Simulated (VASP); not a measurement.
# TiRe (Pm-3m) in VASP: relaxation of cell and atoms with r2SCAN

Aim: the relaxation of cell and atoms of TiRe with r2SCAN.

All numbers are computed with VASP 6.6.1; they aren't measurements. Logs are shortened: lines on timing, memory, paths and dates and some standing lists are left out, and cuts for length are marked.

**1. The cell of the first run**

The structure is cubic, space group Pm-3m (No. 221). The conventional cell has a = 3.118 Å, b = 3.118 Å, c = 3.118 Å, α = 90.00°, β = 90.00°, γ = 90.00°. Ti (site symmetry m-3m) has 8 Re at 2.70 Å and 6 Ti at 3.12 Å within 3.6 Å. Re (site symmetry m-3m) has 8 Ti at 2.70 Å and 6 Re at 3.12 Å within 3.6 Å.

**2. Relaxation of cell and atoms, r2SCAN**

POSCAR

```
TiRe
1.0
    3.1180000000      0.0000000000      0.0000000000
    0.0000000000      3.1180000000      0.0000000000
    0.0000000000      0.0000000000      3.1180000000
Ti Re
1 1
Direct
    0.5000000000      0.5000000000      0.5000000000
    0.0000000000      0.0000000000      0.0000000000
```

INCAR.step1

```
PREC = Accurate
ENCUT = 600
ISMEAR = 0
SIGMA = 0.1
LREAL = False
LASPH = True
NELM = 100
GGA = PE
ALGO = Normal
EDIFF = 1E-4
LWAVE = True
LCHARG = False
```

INCAR.step2

```
PREC = Accurate
ENCUT = 600
EDIFF = 1E-6
ISMEAR = 0
SIGMA = 0.1
LREAL = False
LASPH = True
NELM = 100
ALGO = Normal
ISIF = 3
LWAVE = False
LCHARG = False
METAGGA = R2SCAN
LMIXTAU = True
IBRION = 2
NSW = 100
EDIFFG = -0.005
ISTART = 1
```

KPOINTS

```
regular mesh
0
Gamma
  14 14 14
```

Potentials or basis: VASP PAW PBE potentials, release 64 (Ti_sv, Re).

The run is started by

```console
$ cat potpaw_PBE.64/Ti_sv/POTCAR potpaw_PBE.64/Re/POTCAR > POTCAR
$ cp INCAR.step1 INCAR
$ mpirun -np 1 vasp_std > vasp.out
$ cp INCAR.step2 INCAR
$ mpirun -np 1 vasp_std > vasp.out
```

OUTCAR:

```text
PREC = Accurate
   ENCUT = 600
   EDIFF = 1E-6
   ISMEAR = 0
   LREAL = False
   LASPH = True
   NELM = 100
   ISIF = 3
   METAGGA = R2SCAN
   IBRION = 2
   NSW = 100
   EDIFFG = -0.005
   ISTART = 1

 ion  position               nearest neighbor table
   1  0.500  0.500  0.500-   2 2.70   2 2.70   2 2.70   2 2.70   2 2.70   2 2.70   2 2.70   2 2.70

   2  0.000  0.000  0.000-   1 2.70   1 2.70   1 2.70   1 2.70   1 2.70   1 2.70   1 2.70   1 2.70

  LATTYP: Found a simple cubic cell.
 ALAT       =     3.1180000000

  Lattice vectors:

 A1 = (   3.1180000000,   0.0000000000,   0.0000000000)
 A2 = (   0.0000000000,   3.1180000000,   0.0000000000)
 A3 = (   0.0000000000,   0.0000000000,   3.1180000000)

Analysis of symmetry for initial positions (statically):
=====================================================================
 Subroutine PRICEL returns:
 Original cell was already a primitive cell.

 Routine SETGRP: Setting up the symmetry group for a
 simple cubic supercell.

 Subroutine GETGRP returns: Found 48 space group operations
 (whereof 48 operations were pure point group operations)
 out of a pool of 48 trial point group operations.

The static configuration has the point symmetry O_h .

Analysis of symmetry for dynamics (positions and initial velocities):
=====================================================================
 Subroutine PRICEL returns:
 Original cell was already a primitive cell.

 Routine SETGRP: Setting up the symmetry group for a
 simple cubic supercell.

 Subroutine GETGRP returns: Found 48 space group operations
 (whereof 48 operations were pure point group operations)
 out of a pool of 48 trial point group operations.

The dynamic configuration has the point symmetry O_h .

 Subroutine INISYM returns: Found 48 space group operations
 (whereof 48 operations are pure point group operations),
 and found     1 'primitive' translations

----------------------------------------------------------------------------------------

                                     Primitive cell

  volume of cell :      30.3130

  direct lattice vectors                    reciprocal lattice vectors
     3.118000000  0.000000000  0.000000000     0.320718409  0.000000000  0.000000000
     0.000000000  3.118000000  0.000000000     0.000000000  0.320718409  0.000000000
     0.000000000  0.000000000  3.118000000     0.000000000  0.000000000  0.320718409

  length of vectors
[... 118 lines left out ...]
 maximum number of plane-waves:      1064
 NGX is ok and might be reduce to    28
   NGX = 13   NGY = 13   NGZ = 13

--------------------------------------- Ionic step        1  -------------------------------------------

 number of electron      18.9999999 magnetization

 Free energy of the ion-electron system (eV)
  ---------------------------------------------------
  ext. energy  EPLUGINS =         0.00000000
  ---------------------------------------------------
  free energy    TOTEN  =       -66.29984995 eV

  energy without entropy =      -66.29263490  energy(sigma->0) =      -66.29624243

------------------------ aborting loop because EDIFF is reached ----------------------------------------

  FORCE on cell =-STRESS in cart. coord.  units (eV):
  Direction    XX          YY          ZZ          XY          YZ          ZX
  --------------------------------------------------------------------------------------
  -------------------------------------------------------------------------------------
  Total       -0.5076415     -0.5076415     -0.5076415     -0.0000000      0.0000000     -0.0000000
  in kB      -26.8311538    -26.8311538    -26.8311538     -0.0000000      0.0000000     -0.0000000
  external PRESSURE =     -26.8311538 kB  Pullay stress =       0.0000000 kB
[... 89 lines left out ...]
  FREE ENERGIE OF THE ION-ELECTRON SYSTEM (eV)
  ---------------------------------------------------
  free  energy   TOTEN  =       -66.3027441852 eV

  energy  without entropy=      -66.2957999588  energy(sigma->0) =      -66.29927207

[... ionic steps 4 to 10 ...]

--------------------------------------- Ionic step       11  -------------------------------------------

 number of electron      18.9999998 magnetization

------------------------ aborting loop because EDIFF is reached ----------------------------------------
[... 67 lines left out ...]
--------------------------------------- Ionic step       13  -------------------------------------------

 number of electron      18.9999998 magnetization

 Free energy of the ion-electron system (eV)
  ---------------------------------------------------
  ext. energy  EPLUGINS =         0.00000000
  ---------------------------------------------------
  free energy    TOTEN  =       -66.30274470 eV

  energy without entropy =      -66.29579785  energy(sigma->0) =      -66.29927127

 E-fermi :   8.1131     XC(G=0): -14.0518

 val. band max:        8.1081990201   @ k =   0.0714   0.0714   0.0000
 cond. band min:       8.1301919017   @ k =   0.5000   0.5000   0.2857
 fundamental gap:      0.0219928816
 Fermi energy:         8.1131473549

 k-point     1 :       0.0000    0.0000    0.0000
  band No.  band energies     occupation
      1     -50.2136      2.00000
      2     -25.3407      2.00000
      3     -25.3407      2.00000
      4     -25.3407      2.00000
      5       0.0870      2.00000
      6       3.8287      2.00000
      7       3.8287      2.00000
      8       8.1616      0.49338
      9       8.1616      0.49338
     10       8.1616      0.49336
     11      11.4269      0.00000
     12      11.4269      0.00000
     13      13.1849      0.00000
[... 354 lines left out ...]
  band No.  band energies     occupation
      1     -50.1860      2.00000
      2     -25.5200      2.00000
      3     -25.4142      2.00000
      4     -25.3289      2.00000
      5       2.9802      2.00000
      6       4.8623      2.00000
      7       6.0704      2.00000
      8       6.9601      2.00000
      9       7.3771      2.00000
     10       7.9215      1.99328
     11       9.9390      0.00000
     12      10.5200      0.00000
     13      11.2644      0.00000

 [... further k-points ...]

------------------------ aborting loop because EDIFF is reached ----------------------------------------

  FORCE on cell =-STRESS in cart. coord.  units (eV):
  Direction    XX          YY          ZZ          XY          YZ          ZX
  --------------------------------------------------------------------------------------
  -------------------------------------------------------------------------------------
  Total       -0.0030154     -0.0030154     -0.0030154      0.0000000      0.0000000     -0.0000000
  in kB       -0.1611841     -0.1611841     -0.1611841      0.0000000      0.0000000     -0.0000000
  external PRESSURE =      -0.1611841 kB  Pullay stress =       0.0000000 kB
[... 17 lines left out ...]
  FREE ENERGIE OF THE ION-ELECTRON SYSTEM (eV)
  ---------------------------------------------------
  free  energy   TOTEN  =       -66.3027446974 eV

  energy  without entropy=      -66.2957978500  energy(sigma->0) =      -66.29927127

 reached required accuracy - stopping structural energy minimisation
```

OUTCAR.step1:

```text
PREC = Accurate
   ENCUT = 600
   ISMEAR = 0
   LREAL = False
   LASPH = True
[... 607 lines left out ...]
      1.55900      1.55900      1.55900         0.000000      0.000000      0.000000
      0.00000      0.00000      0.00000         0.000000      0.000000      0.000000
 -----------------------------------------------------------------------------------
    total drift:                                0.000000      0.000000      0.000000

  FREE ENERGIE OF THE ION-ELECTRON SYSTEM (eV)
  ---------------------------------------------------
  free  energy   TOTEN  =       -21.0502763386 eV

  energy  without entropy=      -21.0432030447  energy(sigma->0) =      -21.04673969
```

OSZICAR.step1:

```text
N       E                     dE             d eps       ncg     rms          rms(c)
DAV:   1     0.134223475160E+03    0.13422E+03   -0.11013E+04  4805   0.198E+03
DAV:   2    -0.100336520856E+02   -0.14426E+03   -0.14049E+03  5084   0.626E+02
DAV:   3    -0.209743173512E+02   -0.10941E+02   -0.10710E+02  5204   0.114E+02
DAV:   4    -0.226957547307E+02   -0.17214E+01   -0.16241E+01  4718   0.317E+01
DAV:   5    -0.228280488462E+02   -0.13229E+00   -0.13215E+00  4614   0.933E+00    0.263E+01
DAV:   6    -0.216501028462E+02    0.11779E+01   -0.10664E+01  5745   0.380E+01    0.141E+01
DAV:   7    -0.213756595775E+02    0.27444E+00   -0.81225E+00  6132   0.424E+01    0.454E+00
DAV:   8    -0.210490098626E+02    0.32665E+00   -0.17588E+00  6093   0.150E+01    0.127E+00
DAV:   9    -0.210516090817E+02   -0.25992E-02   -0.74368E-02  5505   0.417E+00    0.914E-01
DAV:  10    -0.210502137689E+02    0.13953E-02   -0.14293E-02  5767   0.150E+00    0.111E-01
DAV:  11    -0.210504185602E+02   -0.20479E-03   -0.11073E-03  5463   0.405E-01    0.105E-01
DAV:  12    -0.210502822752E+02    0.13629E-03   -0.20916E-04  2932   0.175E-01    0.578E-02
DAV:  13    -0.210502763386E+02    0.59366E-05   -0.50813E-05  2155   0.226E-01
   1 F= -.21050276E+02 E0= -.21046740E+02  d E =-.707329E-02
```

Wall time 12 min (1 thread of Intel Xeon 6975P-C (Granite Rapids), shared host); peak memory 0.22 GiB.

What came out:

```yaml
Free_energy: -66.3027 eV
Relaxed_volume: 14.99 Å³/atom
Relaxed_cell: a = 3.106 Å, b = 3.106 Å, c = 3.106 Å, α = 90.00°, β = 90.00°, γ = 90.00°
Space_group_after_relaxing_to_0.1_Å: Pm-3m (No. 221)
Energy_gained_by_relaxing: 1.4 meV/atom
Ionic_steps: 13
Pressure_after_relaxing: 0.0 GPa
Band_gap_on_the_k_mesh: zero (an odd number of electrons rules out a gap without spin polarisation)
```

Step by step:
```tsv
step	energy change (eV)	largest force (eV/Å)	pressure (GPa)	volume (Å³)
1	0.0000	0.0000	-2.68	30.31
2	0.0124	0.0000	6.56	29.21
3	-0.0029	0.0000	0.09	29.98
4	-0.0029	0.0000	-0.09	29.99
5	-0.0029	0.0000	-0.10	29.99
6	-0.0029	0.0000	-0.10	29.98
7	-0.0029	0.0000	-0.08	29.98
8	-0.0029	0.0000	-0.07	29.98
9	-0.0029	0.0000	-0.07	29.98
10	-0.0029	0.0000	-0.06	29.98
11	-0.0029	0.0000	-0.09	29.98
12	-0.0029	0.0000	-0.07	29.98
13	-0.0029	0.0000	-0.02	29.97
```

Final structure:
```yaml
crystal:
  lattice:
    - [3.10632, 0.00000, 0.00000]
    - [0.00000, 3.10632, 0.00000]
    - [0.00000, 0.00000, 3.10632]
  atoms:
    - { symbol: Ti, position: [0.50000, 0.50000, 0.50000] }
    - { symbol: Re, position: [0.00000, 0.00000, 0.00000] }
```

Caveat: the PAW data sets were made with another functional, which shifts forces and pressure a little; spin-orbit coupling is left out, which moves the levels of the heavy elements.

The gap in the log of VASP goes by the Fermi energy; the results here count the filled bands.